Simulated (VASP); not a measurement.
# LaSb (P1) in VASP: further runs

The runs below take LaSb through single point, with PBEsol.

All numbers are computed with VASP 6.6.1; they aren't measurements. Logs are shortened: lines on timing, memory, paths and dates and some standing lists are left out, and cuts for length are marked.

## (1) The cell of the first run

The typed cell holds 4 atoms: a = 9.178 Å, b = 4.589 Å, c = 4.589 Å, α = 60.00°, β = 60.00°, γ = 60.00°.

## (2) Single point, PBEsol

The input, INCAR:

```
ALGO = Normal
EDIFF = 1E-6
ENCUT = 520
GGA = PS
ISIF = 2
ISMEAR = -1
LASPH = True
LCHARG = False
LREAL = False
LWAVE = False
NBANDS = 24
NELM = 60
PREC = Accurate
SIGMA = 0.08
```

The input, KPOINTS:

```
k-points
0
Gamma
  3 5 5
```

The input, POSCAR:

```
LaSb
1.0
    0.0000000000      6.4900000000      6.4900000000
    3.2450000000      0.0000000000      3.2450000000
    3.2450000000      3.2450000000      0.0000000000
La Sb
2 2
Direct
    0.0068060863     -0.0098257319      0.0047169492
    0.4974886749     -0.0028704160     -0.0037243451
    0.2572715716      0.5158220339      0.4877906009
    0.7378289676      0.4986619414      0.5110770416
```

Potentials or basis: VASP PAW PBE potentials, release 64 (La, Sb).

The run is started by

```
$ cat potpaw_PBE.64/La/POTCAR potpaw_PBE.64/Sb/POTCAR > POTCAR
$ mpirun -np 1 vasp_std > vasp.out
```

OUTCAR:

```text
EDIFF = 1E-6
   ENCUT = 520
   GGA = PS
   ISIF = 2
   ISMEAR = -1
   LASPH = True
   LREAL = False
   NELM = 60
   PREC = Accurate

 ion  position               nearest neighbor table
   1  0.007  0.990  0.005-   3 3.19   3 3.22   4 3.30   3 3.33   4 3.34   4 3.35
   2  0.497  0.997  0.996-   3 3.12   4 3.19   4 3.19   3 3.21   4 3.23   3 3.28
   3  0.257  0.516  0.488-   2 3.12   1 3.19   2 3.21   1 3.22   2 3.28   1 3.33
   4  0.738  0.499  0.511-   2 3.19   2 3.19   2 3.23   1 3.30   1 3.34   1 3.35

  LATTYP: Found a trigonal (rhomboedric) cell.
 ALAT       =     7.9485942153
 COS(alpha) =     0.8333333333

  Lattice vectors:

 A1 = (   3.2450000000,  -3.2450000000,  -6.4900000000)
 A2 = (   6.4900000000,  -3.2450000000,  -3.2450000000)
 A3 = (   3.2450000000,  -6.4900000000,  -3.2450000000)

Analysis of symmetry for initial positions (statically):
=====================================================================
 Subroutine PRICEL returns:
 Original cell was already a primitive cell.

 Routine SETGRP: Setting up the symmetry group for a
 trigonal (rhombohedral) supercell.

 Subroutine GETGRP returns: Found  1 space group operations
 (whereof  1 operations were pure point group operations)
 out of a pool of 12 trial point group operations.

The static configuration has the point symmetry C_1 .

Analysis of symmetry for dynamics (positions and initial velocities):
=====================================================================
 Subroutine PRICEL returns:
 Original cell was already a primitive cell.

 Routine SETGRP: Setting up the symmetry group for a
 trigonal (rhombohedral) supercell.

 Subroutine GETGRP returns: Found  1 space group operations
 (whereof  1 operations were pure point group operations)
 out of a pool of 12 trial point group operations.

The dynamic configuration has the point symmetry C_1 .

 Subroutine INISYM returns: Found  1 space group operations
 (whereof  1 operations are pure point group operations),
 and found     1 'primitive' translations

----------------------------------------------------------------------------------------

                                     Primitive cell

  volume of cell :     136.6797

  direct lattice vectors                    reciprocal lattice vectors
     0.000000000  6.490000000  6.490000000    -0.077041602  0.077041602  0.077041602
     3.245000000  0.000000000  3.245000000     0.154083205 -0.154083205  0.154083205
     3.245000000  3.245000000  0.000000000     0.154083205  0.154083205 -0.154083205

  length of vectors
     9.178246020  4.589123010  4.589123010     0.133439970  0.266879940  0.266879940

  position of ions in fractional coordinates (direct lattice)
     0.006806086  0.990174268  0.004716949
     0.497488675  0.997129584  0.996275655
     0.257271572  0.515822034  0.487790601
     0.737828968  0.498661941  0.511077042

  ion indices of the primitive-cell ions
   primitive index   ion index
                 1           1
                 2           2
                 3           3
                 4           4

----------------------------------------------------------------------------------------

 KPOINTS: k-points

Automatic generation of k-mesh.
 Grid dimensions read from file:
 generate k-points for:    3    5    5

 Generating k-lattice:

  Cartesian coordinates                     Fractional coordinates (reciprocal lattice)
    -0.025680534  0.025680534  0.025680534     0.333333333  0.000000000  0.000000000
     0.030816641 -0.030816641  0.030816641     0.000000000  0.200000000  0.000000000
     0.030816641  0.030816641 -0.030816641     0.000000000  0.000000000  0.200000000

  Length of vectors
     0.044479990  0.053375988  0.053375988

  Shift w.r.t. Gamma in fractional coordinates (k-lattice)
     0.000000000  0.000000000  0.000000000

 -----------------------------------------------------------------------------
|                                                                             |
|           W    W    AA    RRRRR   N    N  II  N    N   GGGG   !!!           |
|           W    W   A  A   R    R  NN   N  II  NN   N  G    G  !!!           |
|           W    W  A    A  R    R  N N  N  II  N N  N  G       !!!           |
|           W WW W  AAAAAA  RRRRR   N  N N  II  N  N N  G  GGG   !            |
|           WW  WW  A    A  R   R   N   NN  II  N   NN  G    G                |
|           W    W  A    A  R    R  N    N  II  N    N   GGGG   !!!           |
|                                                                             |
|     Your reciprocal lattice and k-lattice belong to different lattice       |
|     classes:                                                                |
|                                                                             |
|        The reciprocal lattice is rhombohedral (trigonal),                   |
|        whereas your k-lattice is base-centered monoclinic.                  |
|                                                                             |
|     Results are often still useful ...                                      |
|                                                                             |
 -----------------------------------------------------------------------------

 WARNING: IBZKPT: internal override: KBLOWUP is changed to .FALSE.
      ... skipping the blow-up phase ...

 Subroutine IBZKPT returns following result:
 ===========================================

 Found     38 irreducible k-points:

 Following reciprocal coordinates:
            Coordinates               Weight
  0.000000  0.000000  0.000000      1.000000
  0.333333  0.000000  0.000000      2.000000
  0.000000  0.200000  0.000000      2.000000
  0.333333  0.200000  0.000000      2.000000
 -0.333333  0.200000  0.000000      2.000000
  0.000000  0.400000  0.000000      2.000000
[... 16 lines left out ...]
 -0.333333 -0.200000  0.200000      2.000000
  0.000000  0.000000  0.400000      2.000000
 [... further k-points ...]
   k-points           NKPTS =     38   k-points in BZ     NKDIM =     38   number of bands    NBANDS=     24
   number of dos      NEDOS =    301   number of ions     NIONS =      4
   total plane-waves  NPLWV =  90720
   dimension x,y,z NGX =    70 NGY =   36 NGZ =   36
   dimension x,y,z NGXF=   140 NGYF=   72 NGZF=   72
   ions per type =               2   2
   NGX,Y,Z   is equivalent  to a cutoff of  12.68, 13.04, 13.04 a.u.
   NGXF,Y,Z  is equivalent  to a cutoff of  25.36, 26.08, 26.08 a.u.
 SYSTEM =  unknown system
   PREC   = accura    normal or accurate (medium, high low for compatibility)
   ISTART =      0    job   : 0-new  1-cont  2-samecut
   ICHARG =      2    charge: 1-file 2-atom 10-const
   ISPIN  =      1    spin polarized calculation?
   LNONCOLLINEAR =      F non collinear calculations
   LSORBIT =      F    spin-orbit coupling
   LASPH  =      T    aspherical Exc in radial PAW
   ENCUT  =  520.0 eV  38.22 Ry    6.18 a.u.  17.07  8.53  8.53*2*pi/ulx,y,z
   NELM   =     60;   NELMIN=  2; NELMDL= -5     # of ELM steps
   EDIFF  = 0.1E-05   stopping-criterion for ELM
   LREAL  =      F    real-space projection
   EDIFFG = 0.1E-04   stopping-criterion for IOM
   NSW    =      0    number of steps for IOM
   IBRION =     -1    ionic relax: 0-MD 1-quasi-New 2-CG
   NFREE  =      0    steps in history (QN), initial steepest desc. (CG)
   ISIF   =      2    stress and relaxation
   ISYM   =      2    0-nonsym 1-usesym 2-fastsym
   POTIM  = 0.5000    time-step for ionic-motion
   TEBEG  =    0.0;   TEEND  =   0.0 temperature during run
   PSTRESS=    0.0 pullay stress
   NELECT =      32.0000    total number of electrons
   NUPDOWN=      -1.0000    fix difference up-down
   EMIN   =  10.00;   EMAX   =-10.00  energy-range for DOS
   EFERMI =   0.00;   METHOD = LEGACY
   ISMEAR =    -1;   SIGMA  =   0.08  broadening in eV -4-tet -1-fermi 0-gaus
   EFERMI_NEDOS =   21; number of points for ismear=-14 and -15
   IALGO  =     38    algorithm
   IMIX   =      4    mixing-type and parameters
     AMIX     =   0.40;   BMIX     =  1.00
     AMIX_MAG =   1.60;   BMIX_MAG =  1.00
  volume/ion in A,a.u.               =      34.17       230.59
  Fermi-wavevector in a.u.,A,eV,Ry     =   1.008998  1.906729 13.851767  1.018076
  Thomas-Fermi vector in A             =   2.141899
   LORBIT       =      0    0 simple, 1 ext, 2 COOP (PROOUT), +10 PAW based schemes
   GGA     = PS    functional components
   LHFCALC =     F    Hartree Fock is set to
   AEXX    =    0.0000 exact exchange contribution
   IVDW    =     0    specifies the selected vdW correction
   LEPSILON=     F    determine dielectric tensor
   LRPA    =     F    only Hartree local field effects (RPA)
 non-spin polarized calculation
  energy-cutoff  :      520.00
  volume of cell :      136.68
 maximum number of plane-waves:      3721
 NGX is ok and might be reduce to    70
   NGX = 35   NGY = 17   NGZ = 17

 number of electron      32.0000000 magnetization

 Free energy of the ion-electron system (eV)
  ---------------------------------------------------
  ext. energy  EPLUGINS =         0.00000000
  ---------------------------------------------------
  free energy    TOTEN  =       -24.72623254 eV

  energy without entropy =      -24.71194306  energy(sigma->0) =      -24.71908780

 E-fermi :   6.6183     XC(G=0):  -9.5302

 val. band max:        6.4295073618   @ k =   0.0000   0.4000   0.4000
 cond. band min:       6.7248054030   @ k =  -0.3333   0.0000   0.4000
 fundamental gap:      0.2952980413
 Fermi energy:         6.6183368944

 k-point     1 :       0.0000    0.0000    0.0000
  band No.  band energies     occupation
      1     -26.0255      2.00000
      2     -25.7943      2.00000
      3      -9.9096      2.00000
      4      -9.6420      2.00000
      5      -9.6312      2.00000
      6      -9.5249      2.00000
[... 16 lines left out ...]
     23       8.6210      0.00000
     24       8.6780      0.00000

 k-point     2 :       0.3333    0.0000    0.0000
  band No.  band energies     occupation
      1     -26.0252      2.00000
      2     -25.7946      2.00000
      3      -9.8426      2.00000
      4      -9.6421      2.00000
      5      -9.6312      2.00000
      6      -9.6015      2.00000
[... 16 lines left out ...]
     23       8.7322      0.00000
     24       8.7384      0.00000

 k-point     3 :       0.0000    0.2000    0.0000
  band No.  band energies     occupation
      1     -26.0212      2.00000
      2     -25.7897      2.00000
      3      -9.8546      2.00000
      4      -9.7193      2.00000
      5      -9.6601      2.00000
      6      -9.5602      2.00000
[... 16 lines left out ...]
     23       8.7624      0.00000
     24       8.7746      0.00000

 k-point     4 :       0.3333    0.2000    0.0000
  band No.  band energies     occupation
      1     -26.0212      2.00000
      2     -25.7898      2.00000
      3      -9.8437      2.00000
      4      -9.7087      2.00000
      5      -9.6585      2.00000
      6      -9.5772      2.00000
[... 16 lines left out ...]
     23       8.6807      0.00000
     24       8.7549      0.00000

 k-point     5 :      -0.3333    0.2000    0.0000
  band No.  band energies     occupation
      1     -26.0210      2.00000
      2     -25.7899      2.00000
      3      -9.8052      2.00000
      4      -9.7353      2.00000
      5      -9.6612      2.00000
      6      -9.5841      2.00000
[... 451 lines left out ...]
 k-point    22 :       0.3333   -0.2000    0.2000
  band No.  band energies     occupation
      1     -26.0156      2.00000
      2     -25.7837      2.00000
      3      -9.8216      2.00000
      4      -9.7990      2.00000
      5      -9.7044      2.00000
      6      -9.6123      2.00000
[... 16 lines left out ...]
     23       8.8017      0.00000
     24       8.8168      0.00000

 k-point    23 :      -0.3333   -0.2000    0.2000
  band No.  band energies     occupation
      1     -26.0156      2.00000
      2     -25.7837      2.00000
      3      -9.8241      2.00000
      4      -9.7937      2.00000
      5      -9.7041      2.00000
      6      -9.6195      2.00000
[... 16 lines left out ...]
     23       8.7958      0.00000
     24       8.8259      0.00000

 k-point    24 :       0.0000    0.0000    0.4000
  band No.  band energies     occupation
      1     -26.0142      2.00000
      2     -25.7824      2.00000
      3      -9.8912      2.00000
      4      -9.7980      2.00000
      5      -9.6856      2.00000
      6      -9.6443      2.00000
[... 16 lines left out ...]
     23       8.8157      0.00000
     24       8.8314      0.00000

 [... further k-points ...]

------------------------ aborting loop because EDIFF is reached ----------------------------------------

  FORCE on cell =-STRESS in cart. coord.  units (eV):
  Direction    XX          YY          ZZ          XY          YZ          ZX
  --------------------------------------------------------------------------------------
  -------------------------------------------------------------------------------------
  Total       -0.8418705     -0.6652787     -0.3770254      0.1356467     -0.0829596      0.1089967
  in kB       -9.8685144     -7.7984827     -4.4195407      1.5900684     -0.9724630      1.2776738
  external PRESSURE =      -7.3621793 kB  Pullay stress =       0.0000000 kB

 VOLUME and BASIS-vectors are now :
 -----------------------------------------------------------------------------
  energy-cutoff  :      520.00
  volume of cell :      136.68
      direct lattice vectors                 reciprocal lattice vectors
     0.000000000  6.490000000  6.490000000    -0.077041602  0.077041602  0.077041602
     3.245000000  0.000000000  3.245000000     0.154083205 -0.154083205  0.154083205
     3.245000000  3.245000000  0.000000000     0.154083205  0.154083205 -0.154083205

 POSITION                                       TOTAL-FORCE (eV/Angst)
 -----------------------------------------------------------------------------------
      3.22842      0.05948      3.25729         0.242296     -0.406193     -0.137896
      6.46860      6.46162      6.46439         0.046241      0.186911      0.311509
      3.25672      3.25257      3.34353        -0.016912     -0.065649     -0.624580
      3.27660      6.44695      6.40667        -0.271626      0.284931      0.450967
 -----------------------------------------------------------------------------------
    total drift:                               -0.000057     -0.000079     -0.000142

  FREE ENERGIE OF THE ION-ELECTRON SYSTEM (eV)
  ---------------------------------------------------
  free  energy   TOTEN  =       -24.7262325425 eV

  energy  without entropy=      -24.7119430593  energy(sigma->0) =      -24.71908780
```

Wall time 3.7 min (1 thread of Intel Xeon Platinum 8259CL at 2.50GHz (Skylake/Cascade Lake), shared host); peak memory 0.36 GiB.

What came out:

```yaml
Free_energy: -24.7262 eV
Pressure: -0.7 GPa
Largest_force: 0.628 eV/Å
Band_gap_on_the_k_mesh: zero (bands 16 and 17 overlap by 0.37 eV)
```

Forces in eV/Å, atoms in the order of the input:
```
La   0.242 -0.406 -0.138
La   0.046  0.187  0.312
Sb  -0.017 -0.066 -0.625
Sb  -0.272  0.285  0.451
```

Levels at points of the mesh, in eV from the Fermi level:
| k point | band 12 | band 13 | band 14 | band 15 | band 16 | band 17 | band 18 | band 19 | band 20 | band 21 |
| --- | --- | --- | --- | --- | --- | --- | --- | --- | --- | --- |
| (0.00, 0.00, 0.00) | -1.71 | -1.71 | 0.16 | 0.18 | 0.18 | 1.19 | 1.20 | 1.21 | 1.80 | 1.91 |

Caveat: semilocal functionals underestimate gaps, and a narrow one can read as zero; the PAW data sets were made with another functional, which shifts forces and pressure a little; spin-orbit coupling is left out, which moves the levels of the heavy elements.

## (3) Single point, PBEsol

The input, INCAR:

```
  PREC = Accurate
  ENCUT = 400
  EDIFF = 1E-6
  ISMEAR = -1
  SIGMA = 0.08
  LREAL = False
  LASPH = True
  NELM = 200
  ALGO = Normal
  ISIF = 2
  LWAVE = False
  LCHARG = False
  GGA = PS
  NBANDS = 24
  GGA_COMPAT = False
  LMAXMIX = 6
```

The input, KPOINTS:

```
Automatic mesh
0
Gamma
  3 5 5
```

The input, POSCAR:

```
LaSb
1.0
    0.0000000000      6.4900000000      6.4900000000
    3.2450000000      0.0000000000      3.2450000000
    3.2450000000      3.2450000000      0.0000000000
La Sb
2 2
Direct
    0.0068070878     -0.0098280431      0.0047174114
    0.4974885978     -0.0028718028     -0.0037241911
    0.2572723421      0.5158260401      0.4877884438
    0.7378271186      0.4986619414      0.5110785824
```

Potentials or basis: VASP PAW PBE potentials, release 64 (La, Sb).

The run is started by

```
$ cat potpaw_PBE.64/La/POTCAR potpaw_PBE.64/Sb/POTCAR > POTCAR
$ mpirun -np 1 vasp_std > vasp.out
```

It took 2.9 min on 1 thread of Intel Xeon (Emerald Rapids), shared host; peak memory 0.27 GiB.

The run converged. Its results:

```yaml
Free_energy: -24.7260 eV
Pressure: -0.7 GPa
Largest_force: 0.628 eV/Å
Band_gap_on_the_k_mesh: zero (bands 16 and 17 overlap by 0.37 eV)
```

Forces on the atoms (eV/Å):
```
La   0.242 -0.406 -0.138
La   0.046  0.187  0.312
Sb  -0.017 -0.065 -0.624
Sb  -0.271  0.285  0.451
```

Stress tensor (GPa, compression positive):
```
-0.99  0.16  0.13
 0.16 -0.79 -0.10
 0.13 -0.10 -0.45
```

Levels at points of the mesh, in eV from the Fermi level:
```
           k point  band 13  band 14  band 15  band 16  band 17  band 18  band 19  band 20
(0.00, 0.00, 0.00)    -1.71     0.16     0.18     0.18     1.19     1.20     1.21     1.80
```

Caveat: semilocal functionals underestimate gaps, and a narrow one can read as zero; the PAW data sets were made with another functional, which shifts forces and pressure a little; spin-orbit coupling is left out, which moves the levels of the heavy elements.

The gap in the log of VASP goes by the Fermi energy; the results here count the filled bands.